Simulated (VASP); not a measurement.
# K2Pd in VASP: a series of runs, part 2 of 2

VASP 6.6.1. Earlier steps stand in the parts before.

### 4 Single point, r2SCAN+D4

Contents of POSCAR:

```
K2Pd
1.0
    5.6670900000      0.0000000000      0.0000000000
    0.0000000000      5.6670900000      0.0000000000
    0.0000000000      0.0000000000      3.6653200000
K Pd
2 1
Direct
   -0.0002338019      0.5003940569      0.4996979546
    0.5004186501      0.0017737858      0.5000947746
   -0.0000679173     -0.0007964330      0.0000761498
```

Contents of INCAR.step1:

```
SYSTEM = K2Pd
PREC = Accurate
ENCUT = 550
ISMEAR = 1
SIGMA = 0.1
LREAL = .FALSE.
LASPH = .TRUE.
NELM = 120
NBANDS = 21
GGA = PE
ALGO = Normal
EDIFF = 1E-5
LWAVE = .TRUE.
LCHARG = .FALSE.
GGA_COMPAT = .FALSE.
```

Contents of INCAR.step2:

```
SYSTEM = K2Pd
PREC = Accurate
ENCUT = 550
EDIFF = 1E-6
ISMEAR = 1
SIGMA = 0.1
LREAL = .FALSE.
LASPH = .TRUE.
NELM = 120
ALGO = Normal
ISIF = 2
LWAVE = .FALSE.
LCHARG = .FALSE.
METAGGA = R2SCAN
LMIXTAU = .TRUE.
IVDW = 13
VDW_S6 = 1.0
VDW_S8 = 0.6018749
VDW_A1 = 0.51559235
VDW_A2 = 5.77342911
NBANDS = 21
ISTART = 1
GGA_COMPAT = .FALSE.
```

Contents of KPOINTS:

```
Automatic mesh
0
G
  2 2 3
  0 0 0
```

Command:

```bash
$ cat potpaw_PBE.64/K_sv/POTCAR potpaw_PBE.64/Pd/POTCAR > POTCAR
$ cp INCAR.step1 INCAR
$ mpirun -np 1 vasp_std > vasp.out
$ cp INCAR.step2 INCAR
$ mpirun -np 1 vasp_std > vasp.out
```

Run time: 2.2 min. Hardware: 1 thread of Intel Xeon 8481C, shared host; peak memory 0.27 GiB.

The run converged. Its results:

| Item | Value |
| --- | --- |
| Free energy | -34.5483 eV |
| Pressure | -0.6 GPa |
| Largest force | 0.010 eV/Å |
| Band gap on the k mesh | zero (bands 14 and 15 overlap by 0.42 eV) |
| Dispersion energy per atom | -0.028 eV |

Forces in eV/Å, atoms in the order of the input:
```
K    0.002 -0.002  0.000
K   -0.005 -0.007  0.000
Pd   0.002  0.009 -0.001
```

Stress tensor (GPa, compression positive):
```
-0.61  0.00  0.00
 0.00 -0.61  0.00
 0.00  0.00 -0.52
```

Levels at points of the mesh, in eV from the Fermi level:
```csv
k point,band 11,band 12,band 13,band 14,band 15,band 16,band 17,band 18
"(0.00, 0.00, 0.00)",-1.11,-1.03,-0.67,-0.67,1.53,3.12,3.12,4.56
"(0.50, 0.00, 0.00)",-1.02,-0.78,-0.67,-0.61,-0.16,3.18,3.56,4.33
"(0.00, 0.50, 0.00)",-1.02,-0.78,-0.67,-0.61,-0.16,3.18,3.56,4.33
"(0.50, 0.50, 0.00)",-0.86,-0.60,-0.60,-0.44,0.85,0.85,1.59,5.16
```

Caveat: the k points lie up to 0.57 Å⁻¹ apart; the PAW data sets were made with another functional, which shifts forces and pressure a little.

### 5 Single point, r2SCAN+D4

Contents of POSCAR:

```
K2Pd
1.0
    5.6670900000      0.0000000000      0.0000000000
    0.0000000000      5.6670900000      0.0000000000
    0.0000000000      0.0000000000      3.6653200000
K Pd
2 1
Direct
   -0.0001558770      0.5002627168      0.4997986321
    0.5002791271      0.0011825343      0.5000631818
   -0.0000452830     -0.0005309738      0.0000507688
```

Contents of INCAR.step1:

```
PREC = Accurate ; ENCUT = 550
ISMEAR = 1 ; SIGMA = 0.1
LREAL = F ; LASPH = T
NELM = 120 ; NBANDS = 21
GGA = PE ; ALGO = Normal
EDIFF = 1E-5 ; LWAVE = T
LCHARG = F ; GGA_COMPAT = F
```

Contents of INCAR.step2:

```
PREC = Accurate ; ENCUT = 550
EDIFF = 1E-6 ; ISMEAR = 1
SIGMA = 0.1 ; LREAL = F
LASPH = T ; NELM = 120
ALGO = Normal ; ISIF = 2
LWAVE = F ; LCHARG = T
METAGGA = R2SCAN ; LMIXTAU = T
IVDW = 13 ; VDW_S6 = 1.0
VDW_S8 = 0.6018749 ; VDW_A1 = 0.51559235
VDW_A2 = 5.77342911 ; LELF = T
LVHAR = T ; NBANDS = 21
ISTART = 1 ; GGA_COMPAT = F
```

Contents of KPOINTS:

```
Automatic mesh
0
Gamma
  2 2 3
```

Command:

```bash
$ cat potpaw_PBE.64/K_sv/POTCAR potpaw_PBE.64/Pd/POTCAR > POTCAR
$ cp INCAR.step1 INCAR
$ mpirun -np 1 vasp_std > vasp.out
$ cp INCAR.step2 INCAR
$ mpirun -np 1 vasp_std > vasp.out
```

Wall time 63 s (1 thread of Intel Xeon 8481C, shared host); peak memory 0.27 GiB.

The run converged. Its results:

* Free energy: -34.5484 eV
* Pressure: -0.6 GPa
* Largest force: 0.006 eV/Å
* Band gap on the k mesh: zero (bands 14 and 15 overlap by 0.42 eV)
* Dispersion energy per atom: -0.028 eV

Forces in eV/Å, atoms in the order of the input:
```
K    0.001 -0.002  0.000
K   -0.003 -0.005  0.000
Pd   0.002  0.006  0.000
```

Stress tensor (GPa, compression positive):
```
-0.61  0.00  0.00
 0.00 -0.61  0.00
 0.00  0.00 -0.52
```

Levels at points of the mesh, in eV from the Fermi level:
| k point | band 12 | band 13 | band 14 | band 15 | band 16 | band 17 |
| --- | --- | --- | --- | --- | --- | --- |
| (0.00, 0.00, 0.00) | -1.03 | -0.67 | -0.67 | 1.53 | 3.12 | 3.12 |
| (0.50, 0.00, 0.00) | -0.78 | -0.67 | -0.61 | -0.16 | 3.18 | 3.56 |
| (0.00, 0.50, 0.00) | -0.78 | -0.67 | -0.61 | -0.16 | 3.18 | 3.56 |
| (0.50, 0.50, 0.00) | -0.60 | -0.60 | -0.44 | 0.85 | 0.85 | 1.59 |

Caveat: the k points lie up to 0.57 Å⁻¹ apart; the PAW data sets were made with another functional, which shifts forces and pressure a little.

### 6 Single point, r2SCAN+D4

Contents of POSCAR:

```
K2Pd
1.0
    5.6670900000      0.0000000000      0.0000000000
    0.0000000000      5.6670900000      0.0000000000
    0.0000000000      0.0000000000      3.6653200000
K Pd
2 1
Direct
   -0.0003117103      0.5005253753      0.4995972851
    0.5005581247      0.0023650168      0.5001263694
   -0.0000905422     -0.0010618578      0.0001015269
```

Contents of INCAR.step1:

```
  PREC = Accurate
  ENCUT = 550
  ISMEAR = 1
  SIGMA = 0.1
  LREAL = F
  LASPH = T
  NELM = 120
  NBANDS = 21
  GGA = PE
  ALGO = Normal
  EDIFF = 1E-5
  LWAVE = T
  LCHARG = F
  GGA_COMPAT = F
```

Contents of INCAR.step2:

```
  PREC = Accurate
  ENCUT = 550
  EDIFF = 1E-6
  ISMEAR = 1
  SIGMA = 0.1
  LREAL = F
  LASPH = T
  NELM = 120
  ALGO = Normal
  ISIF = 2
  LWAVE = F
  LCHARG = F
  METAGGA = R2SCAN
  LMIXTAU = T
  IVDW = 13
  VDW_S6 = 1.0
  VDW_S8 = 0.6018749
  VDW_A1 = 0.51559235
  VDW_A2 = 5.77342911
  NBANDS = 21
  ISTART = 1
  GGA_COMPAT = F
```

KPOINTS is that of step 5.

Potentials or basis: VASP PAW PBE potentials, release 64 (K_sv, Pd).

Command:

```bash
$ cat potpaw_PBE.64/K_sv/POTCAR potpaw_PBE.64/Pd/POTCAR > POTCAR
$ cp INCAR.step1 INCAR
$ mpirun -np 1 vasp_std > vasp.out
$ cp INCAR.step2 INCAR
$ mpirun -np 1 vasp_std > vasp.out
```

OUTCAR:

```text
PREC = Accurate
   ENCUT = 550
   EDIFF = 1E-6
   ISMEAR = 1
   LREAL = F
   LASPH = T
   NELM = 120
   ISIF = 2
   METAGGA = R2SCAN
   IVDW = 13
   ISTART = 1

 ion  position               nearest neighbor table
   1  1.000  0.501  0.500-   3 3.37   3 3.37   3 3.38   3 3.38
   2  0.501  0.002  0.500-   3 3.37   3 3.37   3 3.38   3 3.38
   3  1.000  0.999  0.000-   1 3.37   1 3.37   2 3.37   2 3.37   2 3.38   2 3.38   1 3.38   1 3.38

  LATTYP: Found a simple tetragonal cell.
 ALAT       =     5.6670900000
 C/A-ratio  =     0.6467728587

  Lattice vectors:

[... 364 lines left out ...]

  DFT-D4 for vdW energy calculation

  Edisp (eV):   -0.08467

  FORCE on cell =-STRESS in cart. coord.  units (eV):
  Direction    XX          YY          ZZ          XY          YZ          ZX
  --------------------------------------------------------------------------------------
  -------------------------------------------------------------------------------------
  Total      -0.44647    -0.44634    -0.38527     0.00002    -0.00005    -0.00000
  in kB      -6.07670    -6.07500    -5.24379     0.00024    -0.00066    -0.00004
  external pressure =       -5.80 kB  Pullay stress =        0.00 kB

 VOLUME and BASIS-vectors are now :
 -----------------------------------------------------------------------------
  energy-cutoff  :      550.00
  volume of cell :      117.72
      direct lattice vectors                 reciprocal lattice vectors
     5.667090000  0.000000000  0.000000000     0.176457406  0.000000000  0.000000000
     0.000000000  5.667090000  0.000000000     0.000000000  0.176457406  0.000000000
     0.000000000  0.000000000  3.665320000     0.000000000  0.000000000  0.272827475

 POSITION                                       TOTAL-FORCE (eV/Angst)
 -----------------------------------------------------------------------------------
      5.66532      2.83652      1.83118         0.002930     -0.003078      0.000618
      2.83671      0.01340      1.83312        -0.006261     -0.009399      0.000181
      5.66658      5.66107      0.00037         0.003331      0.012477     -0.000799
 -----------------------------------------------------------------------------------
    total drift:                               -0.000035     -0.000113     -0.000012

  FREE ENERGIE OF THE ION-ELECTRON SYSTEM (eV)
  ---------------------------------------------------
  free  energy   TOTEN  =       -34.5482735150 eV

  energy  without entropy=      -34.5511592891  energy(sigma->0) =      -34.54923544
```

OUTCAR.step1:

```text
PREC = Accurate
   ENCUT = 550
   ISMEAR = 1
   LREAL = F
[... 400 lines left out ...]
      5.66532      2.83652      1.83118         0.002860     -0.003659      0.000669
      2.83671      0.01340      1.83312        -0.006480     -0.008652      0.000181
      5.66658      5.66107      0.00037         0.003620      0.012311     -0.000850
 -----------------------------------------------------------------------------------
    total drift:                               -0.000015     -0.000100     -0.000003

  FREE ENERGIE OF THE ION-ELECTRON SYSTEM (eV)
  ---------------------------------------------------
  free  energy   TOTEN  =        -6.8841319719 eV

  energy  without entropy=       -6.8864170709  energy(sigma->0) =       -6.88489367
```

OSZICAR.step1:

```text
N       E                     dE             d eps       ncg     rms          rms(c)
DAV:   1     0.192262710050E+03    0.19226E+03   -0.12702E+04   336   0.119E+03
DAV:   2     0.429974597580E+01   -0.18796E+03   -0.17897E+03   386   0.323E+02
DAV:   3    -0.763051478571E+01   -0.11930E+02   -0.11856E+02   595   0.665E+01
DAV:   4    -0.806977534016E+01   -0.43926E+00   -0.43803E+00   460   0.108E+01
DAV:   5    -0.809013502115E+01   -0.20360E-01   -0.20359E-01   512   0.137E+00    0.572E+00
DAV:   6    -0.708870315562E+01    0.10014E+01   -0.39600E+00   381   0.800E+00    0.547E+00
DAV:   7    -0.695836438716E+01    0.13034E+00   -0.91641E-01   474   0.438E+00    0.273E+00
DAV:   8    -0.688290905821E+01    0.75455E-01   -0.23319E-01   376   0.172E+00    0.715E-01
DAV:   9    -0.688398764010E+01   -0.10786E-02   -0.34170E-02   441   0.945E-01    0.317E-01
DAV:  10    -0.688407628624E+01   -0.88646E-04   -0.36526E-03   397   0.357E-01    0.577E-02
DAV:  11    -0.688410184100E+01   -0.25555E-04   -0.36860E-04   422   0.125E-01    0.470E-02
DAV:  12    -0.688412930596E+01   -0.27465E-04   -0.10635E-04   320   0.588E-02    0.123E-02
DAV:  13    -0.688413197191E+01   -0.26659E-05   -0.21370E-05   322   0.271E-02
   1 F= -.68841320E+01 E0= -.68848937E+01  d E =0.228510E-02
```

Run time: 2 min. Hardware: 1 thread of Intel Xeon 8481C, shared host; peak memory 0.27 GiB.

What came out:

| Item | Value |
| --- | --- |
| Free energy | -34.5483 eV |
| Pressure | -0.6 GPa |
| Largest force | 0.013 eV/Å |
| Band gap on the k mesh | zero (bands 14 and 15 overlap by 0.42 eV) |
| Dispersion energy per atom | -0.028 eV |

Forces on the atoms (eV/Å):
```
K    0.003 -0.003  0.001
K   -0.006 -0.009  0.000
Pd   0.003  0.012 -0.001
```

Levels at points of the mesh, in eV from the Fermi level:
```csv
k point,band 11,band 12,band 13,band 14,band 15,band 16,band 17,band 18
"(0.00, 0.00, 0.00)",-1.11,-1.03,-0.67,-0.67,1.53,3.12,3.12,4.56
"(0.50, 0.00, 0.00)",-1.02,-0.78,-0.67,-0.61,-0.16,3.18,3.56,4.33
"(0.00, 0.50, 0.00)",-1.02,-0.78,-0.67,-0.61,-0.16,3.18,3.56,4.33
"(0.50, 0.50, 0.00)",-0.86,-0.60,-0.60,-0.44,0.85,0.85,1.59,5.16
```

Caveat: the k points lie up to 0.57 Å⁻¹ apart; the PAW data sets were made with another functional, which shifts forces and pressure a little.

### 7 Summary

| cell | gap on the mesh (eV) | pressure (GPa) | largest force (eV/Å) |
| --- | --- | --- | --- |
| as given, atomic positions A | none | -0.6 | 0.02 |
| as given, atomic positions B | none | -0.6 | - |
| as given, atomic positions C | none | -0.6 | 0.01 |
| as given, atomic positions D | none | -0.6 | 0.01 |
| as given, atomic positions E | none | -0.6 | 0.01 |

Alike in all rows: task single point; level r2SCAN+D4; potentials or basis VASP PAW PBE potentials, release 64 (K_sv, Pd); no spin polarisation; k mesh 2 × 2 × 3; cutoff (eV) 550; smearing methfessel-paxton 0.1 eV.

Caveats: all runs use coarse meshes; the PAW data sets were made with another functional, which shifts forces and pressure a little.

Total energies depend on the potentials used, so only differences within one code and one set of settings carry meaning.
